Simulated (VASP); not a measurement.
## TaRu: equation of state with PBEsol

TaRu:

```
Ta Ru
1.0
     1.63975   -2.29783    0.00000
     1.63975    2.29783    0.00000
     0.00000    0.00000    4.12698
Ta Ru
1 1
Direct
  0.50000 0.50000 0.50000
  0.00000 0.00000 0.00000
```

The cell comes from a database or a generator and needn't be the stable form of this composition.

```yaml
Program: VASP 6.6.1
Task: equation of state
Functional: PBEsol
Potentials_or_basis: VASP PAW PBE potentials, release 64 (Ta_pv, Ru_pv)
Cutoff: 520 eV
k_mesh: 8 × 8 × 6
Occupations: fermi-dirac, width 0.05 eV
Spin: no spin polarisation
```

```
Equilibrium volume                        : 15.55 Å³/atom
Bulk modulus at fixed shape and positions : 264 GPa
Pressure derivative of the bulk modulus   : 4.3 (rough: it moves with the points fitted)
```

Energy against volume, from the lowest point:
| volume (Å³/atom) | energy (meV/atom) |
| --- | --- |
| 14.928 | 22.36 |
| 15.239 | 5.46 |
| 15.550 | 0.00 |
| 15.861 | 4.83 |
| 16.172 | 18.91 |

All runs of the series together: 2.8 min on 1 thread of Intel(R) Xeon(R) Platinum 8259CL CPU @ 2.50GHz (Skylake/Cascade Lake) (shared host).

Caveat: the cell was scaled at fixed shape and fractional positions, which overstates the stiffness of a crystal with free parameters, most of all of layers and chains; the PAW data sets were made with another functional, which shifts forces and pressure a little. Spin-orbit coupling is left out, which matters for the levels of Ta.
